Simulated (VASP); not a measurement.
# LiH2BrO (Cmcm) in VASP: a series of runs

One crystal, LiH2BrO, is run at these levels: PBE; tasks: electric field gradients.

All numbers are computed with VASP 6.6.1; they aren't measurements. Logs are shortened: lines on timing, memory, paths and dates and some standing lists are left out, and cuts for length are marked.

**1. Starting point**

Symmetry: Cmcm, No. 63, orthorhombic system. The conventional cell has a = 8.128 Å, b = 8.201 Å, c = 8.046 Å, α = 90.00°, β = 90.00°, γ = 90.00°. Around Li (site symmetry 2/m) lie 2 O at 2.09 Å. Li (site symmetry m2m) has 2 O at 2.07 Å as nearest neighbours. H (site symmetry 1) is surrounded by 1 O at 0.99 Å. Br (site symmetry m) has 2 H at 2.42 Å and 1 Li at 2.68 Å as nearest neighbours. O (site symmetry m) has 2 H at 0.99 Å as nearest neighbours.

The cell comes from a database or a generator and needn't be the stable form of this composition.

**2. Electric field gradients, PBE**

File INCAR:

```
SYSTEM = LiH2BrO
PREC     = Accurate       ! precision mode
ENCUT    = 520            ! plane-wave cutoff, eV
EDIFF    = 1E-8           ! SCF threshold, eV
ISMEAR   = -1             ! smearing method
SIGMA    = 0.02           ! smearing width, eV
LREAL    = Auto         
LASPH    = .True.         ! aspherical terms in the spheres
NELM     = 100            ! most SCF steps
ALGO     = Fast           ! electronic algorithm
ISIF     = 2              ! what is computed and relaxed
LWAVE    = .False.        ! write WAVECAR
LCHARG   = .False.        ! write CHGCAR
GGA      = PE             ! functional
LEFG     = .True.       
NBANDS   = 52             ! bands
```

File KPOINTS:

```
regular mesh
0
Gamma
  4 4 3
  0 0 0
```

File POSCAR:

```
LiH2BrO
1.0
    4.0641590000     -4.1005540000      0.0000000000
    4.0641590000      4.1005540000      0.0000000000
    0.0000000000      0.0000000000      8.0464620000
Li H Br O
4 8 4 4
Direct
    0.0000000000      0.0000000000      0.0000000000
    0.0000000000      0.0000000000      0.5000000000
    0.6828300000      0.3171700000      0.2500000000
    0.3171700000      0.6828300000      0.7500000000
    0.6005850000      0.2098350000      0.9412660000
    0.2098350000      0.6005850000      0.0587340000
    0.2098350000      0.6005850000      0.4412660000
    0.6005850000      0.2098350000      0.5587340000
    0.7901650000      0.3994150000      0.5587340000
    0.3994150000      0.7901650000      0.0587340000
    0.7901650000      0.3994150000      0.9412660000
    0.3994150000      0.7901650000      0.4412660000
    0.2196930000      0.2772510000      0.2500000000
    0.2772510000      0.2196930000      0.7500000000
    0.7227490000      0.7803070000      0.2500000000
    0.7803070000      0.7227490000      0.7500000000
    0.7446500000      0.2553500000      0.0003390000
    0.7446500000      0.2553500000      0.4996610000
    0.2553500000      0.7446500000      0.5003390000
    0.2553500000      0.7446500000      0.9996610000
```

Potentials or basis: VASP PAW PBE potentials, release 64 (Li_sv, H, Br, O).

Command:

```console
cat potpaw_PBE.64/Li_sv/POTCAR potpaw_PBE.64/H/POTCAR potpaw_PBE.64/Br/POTCAR potpaw_PBE.64/O/POTCAR > POTCAR
mpirun -np 1 vasp_std > vasp.out
```

OUTCAR:

```text
SYSTEM = LiH2BrO
   PREC = Accurate
   ENCUT = 520
   EDIFF = 1E-8
   ISMEAR = -1
   LREAL = Auto
   LASPH = .True.
   NELM = 100
   ISIF = 2
   GGA = PE

 ion  position               nearest neighbor table
   1  0.000  0.000  0.000-  17 2.09  20 2.09
   2  0.000  0.000  0.500-  18 2.09  19 2.09
   3  0.683  0.317  0.250-  17 2.07  18 2.07  13 2.68  15 2.68
   4  0.317  0.683  0.750-  19 2.07  20 2.07  14 2.68  16 2.68
   5  0.601  0.210  0.941-  17 0.99
   6  0.210  0.601  0.059-  20 0.99
   7  0.210  0.601  0.441-  19 0.99
   8  0.601  0.210  0.559-  18 0.99
   9  0.790  0.399  0.559-  18 0.99
  10  0.399  0.790  0.059-  20 0.99
  11  0.790  0.399  0.941-  17 0.99
  12  0.399  0.790  0.441-  19 0.99
  13  0.220  0.277  0.250-   3 2.68
  14  0.277  0.220  0.750-   4 2.68
  15  0.723  0.780  0.250-   3 2.68
  16  0.780  0.723  0.750-   4 2.68
  17  0.745  0.255  0.000-   5 0.99  11 0.99   3 2.07   1 2.09
  18  0.745  0.255  0.500-   8 0.99   9 0.99   3 2.07   2 2.09
  19  0.255  0.745  0.500-   7 0.99  12 0.99   4 2.07   2 2.09
  20  0.255  0.745  1.000-   6 0.99  10 0.99   4 2.07   1 2.09

  LATTYP: Found a base centered orthorhombic cell.
 ALAT       =     8.1283180000
 B/A-ratio  =     1.0089551122
 C/A-ratio  =     0.9899295279

  Lattice vectors:

 A1 = (   4.0641590000,  -4.1005540000,   0.0000000000)
 A2 = (   4.0641590000,   4.1005540000,   0.0000000000)
 A3 = (   0.0000000000,   0.0000000000,   8.0464620000)

Analysis of symmetry for initial positions (statically):
=====================================================================
 Subroutine PRICEL returns:
 Original cell was already a primitive cell.

 Routine SETGRP: Setting up the symmetry group for a
 base centered orthorhombic supercell.

 Subroutine GETGRP returns: Found  8 space group operations
 (whereof  4 operations were pure point group operations)
 out of a pool of  8 trial point group operations.

The static configuration has the point symmetry C_2h.
 The point group associated with its full space group is D_2h.

Analysis of symmetry for dynamics (positions and initial velocities):
=====================================================================
 Subroutine PRICEL returns:
 Original cell was already a primitive cell.

 Routine SETGRP: Setting up the symmetry group for a
 base centered orthorhombic supercell.

 Subroutine GETGRP returns: Found  8 space group operations
 (whereof  4 operations were pure point group operations)
 out of a pool of  8 trial point group operations.

The dynamic configuration has the point symmetry C_2h.
 The point group associated with its full space group is D_2h.

 Subroutine INISYM returns: Found  8 space group operations
 (whereof  4 operations are pure point group operations),
 and found     1 'primitive' translations

----------------------------------------------------------------------------------------

                                     Primitive cell

  volume of cell :     268.1935

  direct lattice vectors                    reciprocal lattice vectors
     4.064159000 -4.100554000  0.000000000     0.123026683 -0.121934743  0.000000000
     4.064159000  4.100554000  0.000000000     0.123026683  0.121934743  0.000000000
     0.000000000  0.000000000  8.046462000     0.000000000  0.000000000  0.124278223

  length of vectors
     5.773381287  5.773381287  8.046462000     0.173215606  0.173215606  0.124278223

  position of ions in fractional coordinates (direct lattice)
     0.000000000  0.000000000  0.000000000
     0.000000000  0.000000000  0.500000000
     0.682830000  0.317170000  0.250000000
     0.317170000  0.682830000  0.750000000
     0.600585000  0.209835000  0.941266000
     0.209835000  0.600585000  0.058734000
[... 12 lines left out ...]
     0.255350000  0.744650000  0.500339000
     0.255350000  0.744650000  0.999661000

[... 88 lines left out ...]
   NFREE  =      0    steps in history (QN), initial steepest desc. (CG)
   ISIF   =      2    stress and relaxation
   ISYM   =      2    0-nonsym 1-usesym 2-fastsym
   POTIM  = 0.5000    time-step for ionic-motion
   TEBEG  =    0.0;   TEEND  =   0.0 temperature during run
   PSTRESS=    0.0 pullay stress
   NELECT =      72.0000    total number of electrons
   NUPDOWN=      -1.0000    fix difference up-down
   EMIN   =  10.00;   EMAX   =-10.00  energy-range for DOS
   EFERMI =   0.00;   METHOD = LEGACY
   ISMEAR =    -1;   SIGMA  =   0.02  broadening in eV -4-tet -1-fermi 0-gaus
   EFERMI_NEDOS =   21; number of points for ismear=-14 and -15
   IALGO  =     68    algorithm
   IMIX   =      4    mixing-type and parameters
     AMIX     =   0.40;   BMIX     =  1.00
     AMIX_MAG =   1.60;   BMIX_MAG =  1.00
  volume/ion in A,a.u.               =      13.41        90.49
  Fermi-wavevector in a.u.,A,eV,Ry     =   1.056095  1.995730 15.175073  1.115336
  Thomas-Fermi vector in A             =   2.191318
   LORBIT       =      0    0 simple, 1 ext, 2 COOP (PROOUT), +10 PAW based schemes
   GGA     = PE    functional components
   LHFCALC =     F    Hartree Fock is set to
   AEXX    =    0.0000 exact exchange contribution
   IVDW    =     0    specifies the selected vdW correction
   LEPSILON=     F    determine dielectric tensor
   LRPA    =     F    only Hartree local field effects (RPA)
 non-spin polarized calculation
 RMM-DIIS sequential band-by-band and
  energy-cutoff  :      520.00
  volume of cell :      268.19
 maximum number of plane-waves:      7250
 NGX is ok and might be reduce to    48
   NGX = 21   NGY = 21   NGZ = 29

 number of electron      71.9999954 magnetization

 Free energy of the ion-electron system (eV)
  ---------------------------------------------------
  ext. energy  EPLUGINS =         0.00000000
  ---------------------------------------------------
  free energy    TOTEN  =       -86.40961791 eV

  energy without entropy =      -86.40961791  energy(sigma->0) =      -86.40961791

 E-fermi :  -0.1186     XC(G=0):  -8.1196

 val. band max:       -0.6746446883   @ k =   0.0000   0.0000   0.0000
 cond. band min:       3.6296078357   @ k =   0.0000   0.0000   0.0000
 fundamental gap:      4.3042525239
 Fermi energy:        -0.1186250296

 k-point     1 :       0.0000    0.0000    0.0000
  band No.  band energies     occupation
      1     -44.5773      2.00000
      2     -44.5771      2.00000
      3     -44.4980      2.00000
      4     -44.4980      2.00000
      5     -20.5501      2.00000
      6     -20.5326      2.00000
[... 703 lines left out ...]
     47       8.3147      0.00000
     48       8.4309      0.00000
 [bands above 48 left out]

------------------------ aborting loop because EDIFF is reached ----------------------------------------

  FORCE on cell =-STRESS in cart. coord.  units (eV):
  Direction    XX          YY          ZZ          XY          YZ          ZX
  --------------------------------------------------------------------------------------
  -------------------------------------------------------------------------------------
  Total       -0.4786045     -1.3575479     -1.4764697      0.0000000      0.0000000      0.0000000
  in kB       -2.8591645     -8.1099382     -8.8203729      0.0000000      0.0000000      0.0000000
  external PRESSURE =      -6.5964919 kB  Pullay stress =       0.0000000 kB

 VOLUME and BASIS-vectors are now :
 -----------------------------------------------------------------------------
  energy-cutoff  :      520.00
  volume of cell :      268.19
      direct lattice vectors                 reciprocal lattice vectors
     4.064159000 -4.100554000  0.000000000     0.123026683 -0.121934743  0.000000000
     4.064159000  4.100554000  0.000000000     0.123026683  0.121934743  0.000000000
     0.000000000  0.000000000  8.046462000     0.000000000  0.000000000  0.124278223

 POSITION                                       TOTAL-FORCE (eV/Angst)
 -----------------------------------------------------------------------------------
      0.00000      0.00000      0.00000         0.000000     -0.000000     -0.000000
      0.00000      0.00000      4.02323         0.000000     -0.000000     -0.000000
      4.06416     -1.49941      2.01162         0.000000     -0.058877     -0.000000
      4.06416      1.49941      6.03485         0.000000      0.058877     -0.000000
      3.29368     -1.60229      7.57386         0.034105     -0.034941      0.000914
      3.29368      1.60229      0.47260         0.034105      0.034941     -0.000914
[... 12 lines left out ...]
      4.06416      2.00640      4.02596         0.000000     -0.061438     -0.011811
      4.06416      2.00640      8.04373         0.000000     -0.061438      0.011811
 -----------------------------------------------------------------------------------
    total drift:                               -0.000000     -0.000000     -0.000000

  FREE ENERGIE OF THE ION-ELECTRON SYSTEM (eV)
  ---------------------------------------------------
  free  energy   TOTEN  =       -86.4096179133 eV

  energy  without entropy=      -86.4096179133  energy(sigma->0) =      -86.40961791

 Electric field gradients (V/A^2)
---------------------------------------------------------------------
 ion       V_xx      V_yy      V_zz      V_xy      V_xz      V_yz
---------------------------------------------------------------------
   1       0.710    -1.358     0.647    -0.000     0.000     0.100
   2       0.710    -1.358     0.647     0.000    -0.000    -0.100
   3       0.621     0.691    -1.313    -0.000     0.000    -0.000
   4       0.621     0.691    -1.313    -0.000    -0.000     0.000
   5      16.578   -10.091    -6.487   -15.343    18.103   -10.831
   6      16.578   -10.091    -6.487    15.343   -18.103   -10.831
[... 12 lines left out ...]
  19     118.223   -71.425   -46.798    -0.000     0.000    75.033
  20     118.223   -71.425   -46.798    -0.000     0.000   -75.033
---------------------------------------------------------------------

 Electric field gradients after diagonalization (V/A^2)
 (convention: |V_zz| > |V_xx| > |V_yy|)
----------------------------------------------------------------------
 ion       V_xx      V_yy      V_zz     asymmetry (V_yy - V_xx)/ V_zz
----------------------------------------------------------------------
   1       0.710     0.652    -1.363       0.043
   2       0.710     0.652    -1.363       0.043
   3       0.691     0.621    -1.313       0.053
   4       0.691     0.621    -1.313       0.053
   5     -19.269   -15.090    34.360       0.122
   6     -19.269   -15.090    34.360       0.122
[... 12 lines left out ...]
  19     118.223    16.925  -135.148       0.750
  20     118.223    16.925  -135.148       0.750
----------------------------------------------------------------------

           NMR quadrupolar parameters

 Cq : quadrupolar parameter    Cq=e*Q*V_zz/h
 eta: asymmetry parameters     (V_yy - V_xx)/ V_zz
 Q  : nuclear electric quadrupole moment in mb (millibarn)
----------------------------------------------------------------------
 ion       Cq(MHz)       eta       Q (mb)
----------------------------------------------------------------------
   1      -0.003       0.043       1.000
   2      -0.003       0.043       1.000
   3      -0.003       0.053       1.000
   4      -0.003       0.053       1.000
   5       0.083       0.122       1.000
   6       0.083       0.122       1.000
[... 12 lines left out ...]
  19      -0.327       0.750       1.000
  20      -0.327       0.750       1.000
----------------------------------------------------------------------
```

Wall time 6.5 min (1 thread of Intel Xeon 6975P-C (Granite Rapids), shared host); peak memory 0.42 GiB.

What came out:

- Free energy: -86.4096 eV
- Largest force: 0.063 eV/Å
- Band gap on the k mesh: 4.30 eV, direct

Forces on the atoms (eV/Å):
```
Li   0.000  0.000  0.000
Li   0.000  0.000  0.000
Li   0.000 -0.059  0.000
Li   0.000  0.059  0.000
H    0.034 -0.035  0.001
H    0.034  0.035 -0.001
H    0.034  0.035  0.001
H    0.034 -0.035 -0.001
H   -0.034 -0.035 -0.001
H   -0.034  0.035 -0.001
H   -0.034 -0.035  0.001
H   -0.034  0.035  0.001
Br  -0.041  0.030  0.000
Br  -0.041 -0.030  0.000
Br   0.041  0.030  0.000
Br   0.041 -0.030  0.000
O    0.000  0.061 -0.012
O    0.000  0.061  0.012
O    0.000 -0.061 -0.012
O    0.000 -0.061  0.012
```

Electric field gradients, principal values (V/Å²):
| atom | Vxx | Vyy | Vzz |
| --- | --- | --- | --- |
| 1 Li | 0.652 | 0.710 | -1.363 |
| 2 Li | 0.652 | 0.710 | -1.363 |
| 3 Li | 0.621 | 0.691 | -1.313 |
| 4 Li | 0.621 | 0.691 | -1.313 |
| 5 H | -15.090 | -19.269 | 34.360 |
| 6 H | -15.090 | -19.269 | 34.360 |
| 7 H | -15.090 | -19.269 | 34.360 |
| 8 H | -15.090 | -19.269 | 34.360 |
| 9 H | -15.090 | -19.269 | 34.360 |
| 10 H | -15.090 | -19.269 | 34.360 |
| 11 H | -15.090 | -19.269 | 34.360 |
| 12 H | -15.090 | -19.269 | 34.360 |
| 13 Br | -2.368 | -18.682 | 21.049 |
| 14 Br | -2.368 | -18.682 | 21.049 |
| 15 Br | -2.368 | -18.682 | 21.049 |
| 16 Br | -2.368 | -18.682 | 21.049 |
| 17 O | 16.925 | 118.223 | -135.148 |
| 18 O | 16.925 | 118.223 | -135.148 |
| 19 O | 16.925 | 118.223 | -135.148 |
| 20 O | 16.925 | 118.223 | -135.148 |

Caveat: the cutoff is under 1.25 times the usual one of these potentials, so pressure, stress and relaxed cells hold a basis-set (Pulay) error. Expect the measured gap to be larger: semilocal functionals such as PBE lack the derivative discontinuity.

(Part 1 of 2 ends here.)
